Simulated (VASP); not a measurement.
# ReB2 (P6_3/mmc) in VASP: single point with PBEsol

Aim: the single point of ReB2 with PBEsol.

Everything below comes from runs of VASP 6.6.1. Logs are shortened: lines on timing, memory, paths and dates and some standing lists are left out, and cuts for length are marked.

### Step 1. The cell of the first run

Symmetry: P6_3/mmc, No. 194, hexagonal system. The conventional cell has a = 2.540 Å, b = 2.540 Å, c = 6.838 Å, α = 90.00°, β = 90.00°, γ = 120.00°. Within 2.7 Å of Re (site symmetry -6m2) lie 8 B at 2.02 Å and 6 Re at 2.54 Å. B (site symmetry 3m) has 3 B at 1.60 Å and 4 Re at 2.02 Å within 2.1 Å.

### Step 2. Single point, PBEsol

Input file INCAR:

```
SYSTEM = ReB2
  PREC = Accurate
  ENCUT = 500
  EDIFF = 1E-6
  ISMEAR = 1
  SIGMA = 0.2
  LREAL = .FALSE.
  LASPH = .TRUE.
  NELM = 120
  ALGO = Normal
  ISIF = 2
  LWAVE = .FALSE.
  LCHARG = .TRUE.
  GGA = PS
  LELF = .TRUE.
  LVHAR = .TRUE.
  NBANDS = 30
  GGA_COMPAT = .FALSE.
```

Input file KPOINTS:

```
Automatic mesh
0
G
  18 18 6
  0 0 0
```

Input file POSCAR:

```
ReB2
1.0
    2.5400705369      0.0000000000      0.0000000000
   -1.2700352685      2.1997656123      0.0000000000
    0.0000000000      0.0000000000      6.8378654184
Re B
2 4
Direct
    0.3333333333      0.6666666667      0.2500000000
    0.6666666667      0.3333333333      0.7500000000
    0.3333333333      0.6666666667      0.5461345462
    0.6666666667      0.3333333333      0.0461345462
    0.3333333333      0.6666666667      0.9538654538
    0.6666666667      0.3333333333      0.4538654538
```

Potentials or basis: VASP PAW PBE potentials, release 64 (Re_sv_GW, B).

Started as:

```
$ cat potpaw_PBE.64/Re_sv_GW/POTCAR potpaw_PBE.64/B/POTCAR > POTCAR
$ mpirun -np 1 vasp_std > vasp.out
```

OUTCAR:

```text
SYSTEM = ReB2
   PREC = Accurate
   ENCUT = 500
   EDIFF = 1E-6
   ISMEAR = 1
   LREAL = .FALSE.
   LASPH = .TRUE.
   NELM = 120
   ISIF = 2
   GGA = PS

 ion  position               nearest neighbor table
   1  0.333  0.667  0.250-   4 2.02   6 2.02   4 2.02   6 2.02   4 2.02   6 2.02   5 2.02   3 2.02

   2  0.667  0.333  0.750-   3 2.02   5 2.02   3 2.02   5 2.02   3 2.02   5 2.02   4 2.02   6 2.02

   3  0.333  0.667  0.546-   6 1.60   6 1.60   6 1.60   2 2.02   2 2.02   2 2.02   1 2.02
   4  0.667  0.333  0.046-   5 1.60   5 1.60   5 1.60   1 2.02   1 2.02   1 2.02   2 2.02
   5  0.333  0.667  0.954-   4 1.60   4 1.60   4 1.60   2 2.02   2 2.02   2 2.02   1 2.02
   6  0.667  0.333  0.454-   3 1.60   3 1.60   3 1.60   1 2.02   1 2.02   1 2.02   2 2.02

  LATTYP: Found a hexagonal cell.
 ALAT       =     2.5400705369
 C/A-ratio  =     2.6919982414

  Lattice vectors:

 A1 = (   2.5400705369,   0.0000000000,   0.0000000000)
 A2 = (  -1.2700352685,   2.1997656123,   0.0000000000)
 A3 = (   0.0000000000,   0.0000000000,   6.8378654184)

Analysis of symmetry for initial positions (statically):
=====================================================================
 Subroutine PRICEL returns:
 Original cell was already a primitive cell.

 Routine SETGRP: Setting up the symmetry group for a
 hexagonal supercell.

 Subroutine GETGRP returns: Found 24 space group operations
 (whereof 12 operations were pure point group operations)
 out of a pool of 24 trial point group operations.

The static configuration has the point symmetry D_3d.
 The point group associated with its full space group is D_6h.

Analysis of symmetry for dynamics (positions and initial velocities):
=====================================================================
 Subroutine PRICEL returns:
 Original cell was already a primitive cell.

 Routine SETGRP: Setting up the symmetry group for a
 hexagonal supercell.

 Subroutine GETGRP returns: Found 24 space group operations
 (whereof 12 operations were pure point group operations)
 out of a pool of 24 trial point group operations.

The dynamic configuration has the point symmetry D_3d.
 The point group associated with its full space group is D_6h.

 Subroutine INISYM returns: Found 24 space group operations
 (whereof 12 operations are pure point group operations),
 and found     1 'primitive' translations

----------------------------------------------------------------------------------------

                                     Primitive cell

  volume of cell :      38.2070

  direct lattice vectors                    reciprocal lattice vectors
     2.540070537  0.000000000  0.000000000     0.393689854  0.227296943  0.000000000
    -1.270035269  2.199765612  0.000000000     0.000000000  0.454593887  0.000000000
     0.000000000  0.000000000  6.837865418     0.000000000  0.000000000  0.146244469

  length of vectors
     2.540070537  2.540070537  6.837865418     0.454593887  0.454593887  0.146244469

  position of ions in fractional coordinates (direct lattice)
     0.333333333  0.666666667  0.250000000
     0.666666667  0.333333333  0.750000000
     0.333333333  0.666666667  0.546134546
     0.666666667  0.333333333  0.046134546
     0.333333333  0.666666667  0.953865454
     0.666666667  0.333333333  0.453865454

  ion indices of the primitive-cell ions
   primitive index   ion index
                 1           1
                 2           2
                 3           3
                 4           4
                 5           5
                 6           6

----------------------------------------------------------------------------------------

 KPOINTS: Automatic mesh

Automatic generation of k-mesh.
 Grid dimensions read from file:
 generate k-points for:   18   18    6

 Generating k-lattice:

  Cartesian coordinates                     Fractional coordinates (reciprocal lattice)
     0.021871659  0.012627608  0.000000000     0.055555556 -0.000000000  0.000000000
     0.000000000  0.025255216  0.000000000     0.000000000  0.055555556  0.000000000
     0.000000000  0.000000000  0.024374078     0.000000000  0.000000000  0.166666667

  Length of vectors
     0.025255216  0.025255216  0.024374078

  Shift w.r.t. Gamma in fractional coordinates (k-lattice)
     0.000000000  0.000000000  0.000000000

 Subroutine IBZKPT returns following result:
 ===========================================

 Found    148 irreducible k-points:

 Following reciprocal coordinates:
            Coordinates               Weight
  0.000000  0.000000  0.000000      1.000000
  0.055556 -0.000000  0.000000      6.000000
  0.111111 -0.000000  0.000000      6.000000
  0.166667 -0.000000  0.000000      6.000000
  0.222222  0.000000  0.000000      6.000000
  0.277778  0.000000  0.000000      6.000000
[... 16 lines left out ...]
  0.333333  0.111111  0.000000     12.000000
  0.388889  0.111111  0.000000     12.000000
 [... further k-points ...]
   k-points           NKPTS =    148   k-points in BZ     NKDIM =    148   number of bands    NBANDS=     30
   number of dos      NEDOS =    301   number of ions     NIONS =      6
   total plane-waves  NPLWV =  20000
   dimension x,y,z NGX =    20 NGY =   20 NGZ =   50
   dimension x,y,z NGXF=    40 NGYF=   40 NGZF=  100
   ions per type =               2   4
   NGX,Y,Z   is equivalent  to a cutoff of  13.09, 13.09, 12.16 a.u.
   NGXF,Y,Z  is equivalent  to a cutoff of  26.18, 26.18, 24.31 a.u.
 SYSTEM =  ReB2
   PREC   = accura    normal or accurate (medium, high low for compatibility)
   ISTART =      0    job   : 0-new  1-cont  2-samecut
   ICHARG =      2    charge: 1-file 2-atom 10-const
   ISPIN  =      1    spin polarized calculation?
   LNONCOLLINEAR =      F non collinear calculations
   LSORBIT =      F    spin-orbit coupling
   LASPH  =      T    aspherical Exc in radial PAW
   ENCUT  =  500.0 eV  36.75 Ry    6.06 a.u.   4.63  4.63 12.47*2*pi/ulx,y,z
   NELM   =    120;   NELMIN=  2; NELMDL= -5     # of ELM steps
   EDIFF  = 0.1E-05   stopping-criterion for ELM
   LREAL  =      F    real-space projection
   EDIFFG = 0.1E-04   stopping-criterion for IOM
   NSW    =      0    number of steps for IOM
   IBRION =     -1    ionic relax: 0-MD 1-quasi-New 2-CG
   NFREE  =      0    steps in history (QN), initial steepest desc. (CG)
   ISIF   =      2    stress and relaxation
   ISYM   =      2    0-nonsym 1-usesym 2-fastsym
   POTIM  = 0.5000    time-step for ionic-motion
   TEBEG  =    0.0;   TEEND  =   0.0 temperature during run
   PSTRESS=    0.0 pullay stress
   NELECT =      42.0000    total number of electrons
   NUPDOWN=      -1.0000    fix difference up-down
   EMIN   =  10.00;   EMAX   =-10.00  energy-range for DOS
   EFERMI =   0.00;   METHOD = LEGACY
   ISMEAR =     1;   SIGMA  =   0.20  broadening in eV -4-tet -1-fermi 0-gaus
   EFERMI_NEDOS =   21; number of points for ismear=-14 and -15
   IALGO  =     38    algorithm
   IMIX   =      4    mixing-type and parameters
     AMIX     =   0.40;   BMIX     =  1.00
     AMIX_MAG =   1.60;   BMIX_MAG =  1.00
  volume/ion in A,a.u.               =       6.37        42.97
  Fermi-wavevector in a.u.,A,eV,Ry     =   1.689573  3.192830 38.839975  2.854658
  Thomas-Fermi vector in A             =   2.771676
   LORBIT       =      0    0 simple, 1 ext, 2 COOP (PROOUT), +10 PAW based schemes
   GGA     = PS    functional components
   LHFCALC =     F    Hartree Fock is set to
   AEXX    =    0.0000 exact exchange contribution
   IVDW    =     0    specifies the selected vdW correction
   LEPSILON=     F    determine dielectric tensor
   LRPA    =     F    only Hartree local field effects (RPA)
 non-spin polarized calculation
 Methfessel and Paxton  Order N= 1 SIGMA  =   0.20
  energy-cutoff  :      500.00
  volume of cell :       38.21
 maximum number of plane-waves:       990
 NGX is ok and might be reduce to    20
   NGX =  9   NGY =  9   NGZ = 25

 number of electron      41.9999993 magnetization

 Free energy of the ion-electron system (eV)
  ---------------------------------------------------
  ext. energy  EPLUGINS =         0.00000000
  ---------------------------------------------------
  free energy    TOTEN  =       -52.07862040 eV

  energy without entropy =      -52.08100062  energy(sigma->0) =      -52.07941381

 E-fermi :  16.4313     XC(G=0): -15.4450

 val. band max:       16.4021158800   @ k =   0.1111   0.1111   0.0000
 cond. band min:      16.4349532480   @ k =   0.1111  -0.0000   0.1667
 fundamental gap:      0.0328373680
 Fermi energy:        16.4312860174

 k-point     1 :       0.0000    0.0000    0.0000
  band No.  band energies     occupation
      1     -63.8189      2.00000
      2     -63.8183      2.00000
      3     -26.4762      2.00000
      4     -26.3808      2.00000
      5     -24.8766      2.00000
      6     -24.8766      2.00000
[... 22 lines left out ...]
     29      24.2160      0.00000
     30      24.2160      0.00000

 k-point     2 :       0.0556   -0.0000    0.0000
  band No.  band energies     occupation
      1     -63.8120      2.00000
      2     -63.8114      2.00000
      3     -26.4637      2.00000
      4     -26.3697      2.00000
      5     -24.9491      2.00000
      6     -24.9439      2.00000
[... 22 lines left out ...]
     29      24.2184      0.00000
     30      24.5078      0.00000

 k-point     3 :       0.1111   -0.0000    0.0000
  band No.  band energies     occupation
      1     -63.7921      2.00000
      2     -63.7915      2.00000
      3     -26.4275      2.00000
      4     -26.3372      2.00000
      5     -25.1542      2.00000
      6     -25.1487      2.00000
[... 682 lines left out ...]
     29      26.7491      0.00000
     30      27.4432      0.00000

 k-point    24 :       0.3889    0.1111    0.0000
  band No.  band energies     occupation
      1     -63.5861      2.00000
      2     -63.5859      2.00000
      3     -26.9027      2.00000
      4     -26.8909      2.00000
      5     -26.0370      2.00000
      6     -26.0109      2.00000
[... 22 lines left out ...]
     29      27.0714      0.00000
     30      27.3650      0.00000

 [... further k-points ...]

------------------------ aborting loop because EDIFF is reached ----------------------------------------

  FORCE on cell =-STRESS in cart. coord.  units (eV):
  Direction    XX          YY          ZZ          XY          YZ          ZX
  --------------------------------------------------------------------------------------
  -------------------------------------------------------------------------------------
  Total       57.3722171     57.3722171     57.4634807     -0.0000000     -0.0000000      0.0000000
  in kB     2405.8551769   2405.8551768   2409.6822397     -0.0000001     -0.0000000      0.0000000
  external PRESSURE =    2407.1308644 kB  Pullay stress =       0.0000000 kB

 VOLUME and BASIS-vectors are now :
 -----------------------------------------------------------------------------
  energy-cutoff  :      500.00
  volume of cell :       38.21
      direct lattice vectors                 reciprocal lattice vectors
     2.540070537  0.000000000  0.000000000     0.393689854  0.227296943  0.000000000
    -1.270035269  2.199765612  0.000000000     0.000000000  0.454593887  0.000000000
     0.000000000  0.000000000  6.837865418     0.000000000  0.000000000  0.146244469

 POSITION                                       TOTAL-FORCE (eV/Angst)
 -----------------------------------------------------------------------------------
     -0.00000      1.46651      1.70947        -0.000000     -0.000000      0.000000
      1.27004      0.73326      5.12840         0.000000      0.000000      0.000000
     -0.00000      1.46651      3.73439         0.000000     -0.000000      0.020017
      1.27004      0.73326      0.31546         0.000000      0.000000      0.020017
     -0.00000      1.46651      6.52240        -0.000000      0.000000     -0.020017
      1.27004      0.73326      3.10347         0.000000     -0.000000     -0.020017
 -----------------------------------------------------------------------------------
    total drift:                                0.000000     -0.000000      0.000000

  FREE ENERGIE OF THE ION-ELECTRON SYSTEM (eV)
  ---------------------------------------------------
  free  energy   TOTEN  =       -52.0786204031 eV

  energy  without entropy=      -52.0810006240  energy(sigma->0) =      -52.07941381
```

Wall time 2.5 min (1 thread of AMD EPYC 7R43 (Zen 3), shared host); peak memory 0.23 GiB.

What came out:

- Free energy: -52.0786 eV
- Pressure: 240.7 GPa
- Largest force: 0.020 eV/Å
- Band gap on the k mesh: zero (bands 21 and 22 overlap by 4.24 eV)

Forces in eV/Å, atoms in the order of the input:
```
Re   0.000  0.000  0.000
Re   0.000  0.000  0.000
B    0.000  0.000  0.020
B    0.000  0.000  0.020
B    0.000  0.000 -0.020
B    0.000  0.000 -0.020
```

Stress tensor (GPa, compression positive):
```
240.59   0.00   0.00
  0.00 240.59   0.00
  0.00   0.00 240.97
```

Levels at points of the mesh, in eV from the Fermi level:
```tsv
k point	band 18	band 19	band 20	band 21	band 22	band 23	band 24	band 25
(0.00, 0.00, 0.00)	-3.61	-2.61	-2.61	0.72	0.72	2.91	2.91	3.73
(0.50, 0.00, 0.00)	-3.66	-2.57	-1.47	-1.44	5.01	5.23	5.81	6.54
(0.00, 0.00, 0.50)	-3.89	-1.22	-1.22	-1.22	-1.22	5.03	5.03	5.03
(0.50, 0.00, 0.50)	-5.13	-1.13	-1.13	2.66	2.66	5.29	5.29	5.57
```

Caveat: the cell stands under pressure; the PAW data sets were made with another functional, which shifts forces and pressure a little; spin-orbit coupling is left out, which moves the levels of the heavy elements.
